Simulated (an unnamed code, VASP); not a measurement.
# Cross-check of AlRu between VASP and the unnamed code

Wanted: the spread between two codes on one cell, functional and k mesh. The cell is taken from a series of runs on this material, whose earlier steps may have relaxed, scaled, displaced or heated it; both programs get it as it stands.

Program: the unnamed code. Level of theory: plane waves, with VASP 6.6.1 beside it; LDA. Results are calculated unless marked as measured.

### 1. The structure

Symmetry: P4/mmm, No. 123, tetragonal system. The conventional cell has a = 3.042 Å, b = 3.042 Å, c = 2.876 Å, α = 90.00°, β = 90.00°, γ = 90.00°. Nearest to Al lie 8 Ru at 2.59 Å and 2 Al at 2.88 Å. Nearest to Ru lie 8 Al at 2.59 Å and 2 Ru at 2.88 Å. Farther neighbours are not listed.

### 2. VASP: zone-centre phonons, LDA

Second derivatives magnify differences that forces hide, and they need a tight electronic threshold.

Lines of VASP's logs that name or quote its potential files are left out.

INCAR reads:

```
SYSTEM = AlRu
PREC = Accurate
ENCUT = 500
EDIFF = 1E-08
NELM = 120
ISMEAR = 1
SIGMA = 0.2
LREAL = .FALSE.
ALGO = Normal
GGA = PW92
NBANDS = 14
LASPH = .TRUE.
LORBIT = 11
LWAVE = .FALSE.
LCHARG = .FALSE.
ISIF = 2
IBRION = 8
GGA_COMPAT = .FALSE.
KPAR = 2
```

POSCAR reads:

```
AlRu
1.0
    3.0422475127      0.0000000000      0.0000000000
    0.0000000000      3.0422475127      0.0000000000
    0.0000000000      0.0000000000      2.8761551310
Al Ru
1 1
Direct
    0.0000000000      0.0000000000      0.0000000000
    0.5000000000      0.5000000000      0.5000000000
```

KPOINTS reads:

```
Automatic mesh
0
Gamma
16 16 16
0 0 0
```

PAW data sets: Al and Ru_pv (LDA family, release 64).

Command:

```bash
$ mpirun -np 2 vasp_std
```

Numbers of over 12 decimals in the logs are rounded to 6 here.

Output:

```text
[banner, memory and clock lines left out]
running    2 mpi-ranks, on    1 nodes
 distrk:  each k-point on    1 cores,    2 groups
 distr:  one band on    1 cores,    1 groups

 POSCAR found type information on POSCAR AlRu
 POSCAR found :  2 types and       2 ions
|                                                                             |
|               ----> ADVICE to this user running VASP <----                  |
|                                                                             |
|     You enforced a specific xc type in the INCAR file but a different       |
|     [... a line on the potential file left out ...]
|     I HOPE YOU KNOW WHAT YOU ARE DOING!                                     |
|                                                                             |

 LDA part: xc-table for (Slater(with rela. corr.)+PW92), standard interpolation
 POSCAR, INCAR and KPOINTS ok, starting setup
 FFT: planning ... GRIDC
 FFT: planning ... GRID_SOFT
 FFT: planning ... GRID
 WAVECAR not read
 entering main loop
       N       E                     dE             d eps       ncg     rms          rms(c)
DAV:   1     0.111311993635E+03    0.11131E+03   -0.92545E+03 11724   0.110E+03
DAV:   2    -0.149309388486E+02   -0.12624E+03   -0.12050E+03 12558   0.315E+02
DAV:   3    -0.167918393599E+02   -0.18609E+01   -0.18501E+01 13782   0.405E+01
DAV:   4    -0.168060993212E+02   -0.14260E-01   -0.14256E-01 14542   0.359E+00
DAV:   5    -0.168063231703E+02   -0.22385E-03   -0.22383E-03 14380   0.373E-01    0.124E+01
DAV:   6    -0.162256270894E+02    0.58070E+00   -0.25728E+00 11742   0.184E+01    0.238E+00
DAV:   7    -0.161461300354E+02    0.79497E-01   -0.22165E-01 11898   0.558E+00    0.216E+00
DAV:   8    -0.161256394677E+02    0.20491E-01   -0.23958E-02 13986   0.121E+00    0.202E-01
DAV:   9    -0.161254521169E+02    0.18735E-03   -0.76072E-04 14484   0.166E-01    0.127E-01
DAV:  10    -0.161254287022E+02    0.23415E-04   -0.48892E-05 13602   0.808E-02    0.120E-02
DAV:  11    -0.161254275877E+02    0.11144E-05   -0.50003E-06 14578   0.256E-02    0.728E-03
DAV:  12    -0.161254274895E+02    0.98181E-07   -0.15815E-07 14304   0.382E-03    0.109E-03
DAV:  13    -0.161254274854E+02    0.41885E-08   -0.66956E-09 10504   0.940E-04
   1 F= -.16125427E+02 E0= -.16125054E+02  d E =-.111898E-02
 Linear response reoptimize wavefunctions to high precision
DAV:   1    -0.161254274854E+02   -0.33651E-10   -0.59616E-10 11028   0.250E-04
 Linear response DOF=           4
 Linear response progress:
  Degree of freedom:   1/  4
       N       E                     dE             d eps       ncg     rms          rms(c)
RMM:   1    -0.697617153651E-02   -0.69762E-02    0.56656E-03 37740   0.115E+00
RMM:   2    -0.645152360347E-02    0.52465E-03   -0.43983E-04 30642   0.151E-01    0.647E-02
RMM:   3    -0.637142741365E-02    0.80096E-04   -0.21592E-04 29923   0.873E-02    0.297E-02
RMM:   4    -0.643613173743E-02   -0.64704E-04   -0.10127E-04 31937   0.566E-02    0.748E-03
RMM:   5    -0.643692847791E-02   -0.79674E-06   -0.31159E-06 30577   0.163E-02    0.205E-03
RMM:   6    -0.644100921316E-02   -0.40807E-05   -0.34915E-07 34324   0.466E-03    0.806E-04
RMM:   7    -0.643912020633E-02    0.18890E-05   -0.37028E-08 33245   0.139E-03    0.111E-04
RMM:   8    -0.643921893502E-02   -0.98729E-07   -0.53065E-09 34791   0.343E-04    0.874E-05
RMM:   9    -0.643931969306E-02   -0.10076E-06   -0.20449E-09 36949   0.103E-04    0.142E-05
RMM:  10    -0.643932840468E-02   -0.87116E-08   -0.26957E-09 36702   0.462E-05    0.304E-06
 first order change of Fermi-energy   0.15241E-03
 force on displaced ion       1 direction 1 :  -7.470   0.000   0.000
 Linear response progress:
  Degree of freedom:   2/  4
       N       E                     dE             d eps       ncg     rms          rms(c)
RMM:   1    -0.579896979086E-02   -0.57990E-02    0.17886E-03 21022   0.975E-01
RMM:   2    -0.542148532430E-02    0.37748E-03   -0.30209E-04 16778   0.126E-01    0.552E-02
RMM:   3    -0.538591166292E-02    0.35574E-04   -0.11565E-04 16607   0.664E-02    0.273E-02
RMM:   4    -0.544268828259E-02   -0.56777E-04   -0.66161E-05 17703   0.474E-02    0.641E-03
RMM:   5    -0.544491373730E-02   -0.22255E-05   -0.17757E-06 17074   0.125E-02    0.153E-03
RMM:   6    -0.544669468746E-02   -0.17810E-05   -0.12968E-07 19451   0.315E-03    0.620E-04
RMM:   7    -0.544567404692E-02    0.10206E-05   -0.13786E-08 18274   0.943E-04    0.900E-05
RMM:   8    -0.544577488920E-02   -0.10084E-06   -0.27114E-09 19297   0.259E-04    0.588E-05
RMM:   9    -0.544586460587E-02   -0.89717E-07   -0.15037E-09 20353   0.853E-05    0.183E-05
RMM:  10    -0.544586351202E-02    0.10939E-08   -0.20099E-09 21190   0.348E-05    0.184E-06
 first order change of Fermi-energy  -0.26310E-03
 force on displaced ion       1 direction 3 :   0.000  -0.000  -6.931
 Linear response progress:
  Degree of freedom:   3/  4
       N       E                     dE             d eps       ncg     rms          rms(c)
RMM:   1    -0.536598540607E+00   -0.53660E+00    0.42536E+00 21372   0.643E+01
RMM:   2    -0.646078637494E+00   -0.10948E+00   -0.12237E-01 30289   0.310E+00    0.159E-01
RMM:   3    -0.646418067554E+00   -0.33943E-03   -0.21860E-03 35189   0.358E-01    0.899E-02
RMM:   4    -0.646031230514E+00    0.38684E-03   -0.22902E-04 35395   0.138E-01    0.201E-02
RMM:   5    -0.645956951758E+00    0.74279E-04   -0.18972E-05 38080   0.354E-02    0.110E-02
RMM:   6    -0.645885231761E+00    0.71720E-04   -0.19715E-06 37806   0.107E-02    0.604E-04
RMM:   7    -0.645888000757E+00   -0.27690E-05   -0.52412E-07 40577   0.255E-03    0.366E-04
RMM:   8    -0.645891712492E+00   -0.37117E-05   -0.27052E-07 40293   0.932E-04    0.122E-04
RMM:   9    -0.645892867980E+00   -0.11555E-05   -0.19497E-07 41492   0.521E-04    0.560E-05
RMM:  10    -0.645893820385E+00   -0.95241E-06   -0.11307E-07 41896   0.361E-04    0.920E-06
RMM:  11    -0.645893849193E+00   -0.28808E-07   -0.10874E-07 44496   0.253E-04    0.484E-06
RMM:  12    -0.645893805015E+00    0.44178E-07   -0.87079E-08 46468   0.210E-04    0.201E-06
RMM:  13    -0.645893762112E+00    0.42903E-07   -0.71616E-08 46247   0.187E-04    0.588E-07
RMM:  14    -0.645893765945E+00   -0.38328E-08   -0.66749E-08 46315   0.174E-04    0.489E-07
 first order change of Fermi-energy   0.80093E-03
 force on displaced ion       2 direction 1 :  -7.479   0.000   0.000
 Linear response progress:
  Degree of freedom:   4/  4
       N       E                     dE             d eps       ncg     rms          rms(c)
RMM:   1    -0.527646234751E+00   -0.52765E+00    0.40579E+00 11983   0.638E+01
RMM:   2    -0.634555858042E+00   -0.10691E+00   -0.11853E-01 16869   0.303E+00    0.145E-01
RMM:   3    -0.634688272797E+00   -0.13241E-03   -0.21993E-03 19493   0.356E-01    0.812E-02
RMM:   4    -0.634112531213E+00    0.57574E-03   -0.21060E-04 19718   0.134E-01    0.202E-02
RMM:   5    -0.634048349782E+00    0.64181E-04   -0.16640E-05 20661   0.332E-02    0.872E-03
RMM:   6    -0.634010258576E+00    0.38091E-04   -0.17838E-06 21294   0.972E-03    0.975E-04
RMM:   7    -0.634011955570E+00   -0.16970E-05   -0.46492E-07 21730   0.231E-03    0.451E-04
RMM:   8    -0.634013435489E+00   -0.14799E-05   -0.17857E-07 22707   0.938E-04    0.163E-04
RMM:   9    -0.634013887391E+00   -0.45190E-06   -0.17021E-07 22354   0.527E-04    0.697E-05
RMM:  10    -0.634015097259E+00   -0.12099E-05   -0.10033E-07 23538   0.346E-04    0.756E-06
RMM:  11    -0.634014962991E+00    0.13427E-06   -0.97271E-08 25065   0.232E-04    0.378E-06
RMM:  12    -0.634014917818E+00    0.45173E-07   -0.60801E-08 24897   0.198E-04    0.101E-06
RMM:  13    -0.634014901537E+00    0.16281E-07   -0.67475E-08 25317   0.179E-04    0.106E-06
RMM:  14    -0.634014911650E+00   -0.10113E-07   -0.58363E-08 24540   0.169E-04    0.675E-07
RMM:  15    -0.634014922611E+00   -0.10962E-07   -0.61314E-08 24837   0.164E-04    0.250E-07
RMM:  16    -0.634014921415E+00    0.11966E-08   -0.56417E-08 23114   0.160E-04    0.401E-07
 first order change of Fermi-energy   0.22131E-02
 force on displaced ion       2 direction 3 :   0.000  -0.000  -6.942
 Linear response finished
```

Hardware: 2 MPI ranks of Intel Xeon Platinum 8259CL at 2.50GHz (Skylake/Cascade Lake), shared host.

OUTCAR, selected parts (step 2):

```text
ion  position               nearest neighbor table
   1  0.000  0.000  0.000-   2 2.59   2 2.59   2 2.59   2 2.59   2 2.59   2 2.59   2 2.59   2 2.59

  LATTYP: Found a simple tetragonal cell.
 ALAT       =     3.0422475127
 C/A-ratio  =     0.9454047112

 Subroutine GETGRP returns: Found 16 space group operations
 (whereof 16 operations were pure point group operations)

The static configuration has the point symmetry D_4h.

 Found    405 irreducible k-points:

   k-points           NKPTS =    405   k-points in BZ     NKDIM =    405   number of bands    NBANDS=     14

   dimension x,y,z NGX =    24 NGY =   24 NGZ =   24
   dimension x,y,z NGXF=    48 NGYF=   48 NGZF=   48

   ENCUT  =  500.0 eV  36.75 Ry    6.06 a.u.   5.55  5.55  5.24*2*pi/ulx,y,z

   NELECT =      17.0000    total number of electrons

 k-points in reciprocal lattice and weights: Automatic mesh
   0.00000000  0.00000000  0.00000000       0.000
   0.06250000  0.00000000  0.00000000       0.001
   0.12500000  0.00000000  0.00000000       0.001
   0.18750000  0.00000000  0.00000000       0.001
   0.25000000  0.00000000  0.00000000       0.001
   0.31250000  0.00000000  0.00000000       0.001
   0.37500000  0.00000000  0.00000000       0.001
   0.43750000  0.00000000  0.00000000       0.001
   0.50000000  0.00000000  0.00000000       0.000
[...]
0.50000000  0.43750000  0.50000000       0.001
   0.50000000  0.50000000  0.50000000       0.000

 average (electrostatic) potential at core
       1 -66.7697       2 -68.3637

  Total       -1.6003070     -1.6003070      0.0684669      0.0000000     -0.0000000      0.0000000
  in kB      -96.3191153    -96.3191153      4.1208811      0.0000000     -0.0000000      0.0000000
  external PRESSURE =     -62.8391165 kB  Pullay stress =       0.0000000 kB

  energy-cutoff  :      500.00
  volume of cell :       26.62
      direct lattice vectors                 reciprocal lattice vectors
     3.042247513  0.000000000  0.000000000     0.328704353  0.000000000  0.000000000
     0.000000000  3.042247513  0.000000000     0.000000000  0.328704353  0.000000000
     0.000000000  0.000000000  2.876155131     0.000000000  0.000000000  0.347686392

 POSITION                                       TOTAL-FORCE (eV/Angst)
 -----------------------------------------------------------------------------------
      0.00000      0.00000      0.00000         0.000000      0.000000      0.000000
      1.52112      1.52112      1.43808         0.000000      0.000000      0.000000
 -----------------------------------------------------------------------------------
    total drift:                                0.000000     -0.000000     -0.000000

 Eigenvectors and eigenvalues of the dynamical matrix
 ----------------------------------------------------

   1 f  =    9.260307 THz    58.184223 2PiTHz  308.890583 cm-1    38.297534 meV
             X         Y         Z           dx          dy          dz
      0.000000  0.000000  0.000000    -0.000160    0.888319   -0.000000
      1.521124  1.521124  1.438078     0.000083   -0.459227    0.000000

   2 f  =    9.260307 THz    58.184223 2PiTHz  308.890583 cm-1    38.297534 meV
             X         Y         Z           dx          dy          dz
      0.000000  0.000000  0.000000    -0.888319   -0.000160    0.000000
      1.521124  1.521124  1.438078     0.459227    0.000083    0.000000

   3 f  =    8.920137 THz    56.046873 2PiTHz  297.543739 cm-1    36.890705 meV
             X         Y         Z           dx          dy          dz
      0.000000  0.000000  0.000000    -0.000000   -0.000000   -0.888282
      1.521124  1.521124  1.438078     0.000000    0.000000    0.459298

   4 f/i=    0.002096 THz     0.013170 2PiTHz    0.069920 cm-1     0.008669 meV
             X         Y         Z           dx          dy          dz
      0.000000  0.000000  0.000000     0.458526    0.025379   -0.000000
      1.521124  1.521124  1.438078     0.886961    0.049093    0.000000

   5 f/i=    0.002096 THz     0.013170 2PiTHz    0.069920 cm-1     0.008669 meV
             X         Y         Z           dx          dy          dz
      0.000000  0.000000  0.000000     0.025379   -0.458526    0.000000
      1.521124  1.521124  1.438078     0.049093   -0.886961    0.000000

   6 f/i=    0.002732 THz     0.017166 2PiTHz    0.091132 cm-1     0.011299 meV
             X         Y         Z           dx          dy          dz
      0.000000  0.000000  0.000000    -0.000000   -0.000000   -0.459298
      1.521124  1.521124  1.438078     0.000000    0.000000   -0.888282

 ELASTIC MODULI CONTR FROM IONIC RELAXATION (kBar)
 Direction    XX          YY          ZZ          XY          YZ          ZX
 --------------------------------------------------------------------------------
 XX           0.0000      0.0000      0.0000      0.0000      0.0000      0.0000
 YY           0.0000      0.0000      0.0000      0.0000      0.0000      0.0000
 ZZ           0.0000      0.0000      0.0000      0.0000      0.0000      0.0000
 XY           0.0000      0.0000      0.0000      0.0000      0.0000      0.0000
 YZ           0.0000      0.0000      0.0000      0.0000      0.0000      0.0000
 ZX           0.0000      0.0000      0.0000      0.0000      0.0000      0.0000
 --------------------------------------------------------------------------------
```

(Part 1 of 2 ends here.)

[Lines on the potential files, build, host, timing and source positions are cut from VASP's logs without a mark.]

[Logs are printed without paths, hosts, clocks, repeated set-up lines and the standing remarks that a program may print on its own settings, such as how far it seeks lower states.]

[Hosts, paths, dates, database ids (printed as entryN), source tags and the programs' standing remarks are cut or masked in the printed files.]

[VASP runs that did not converge can be left out without a line of their own.]
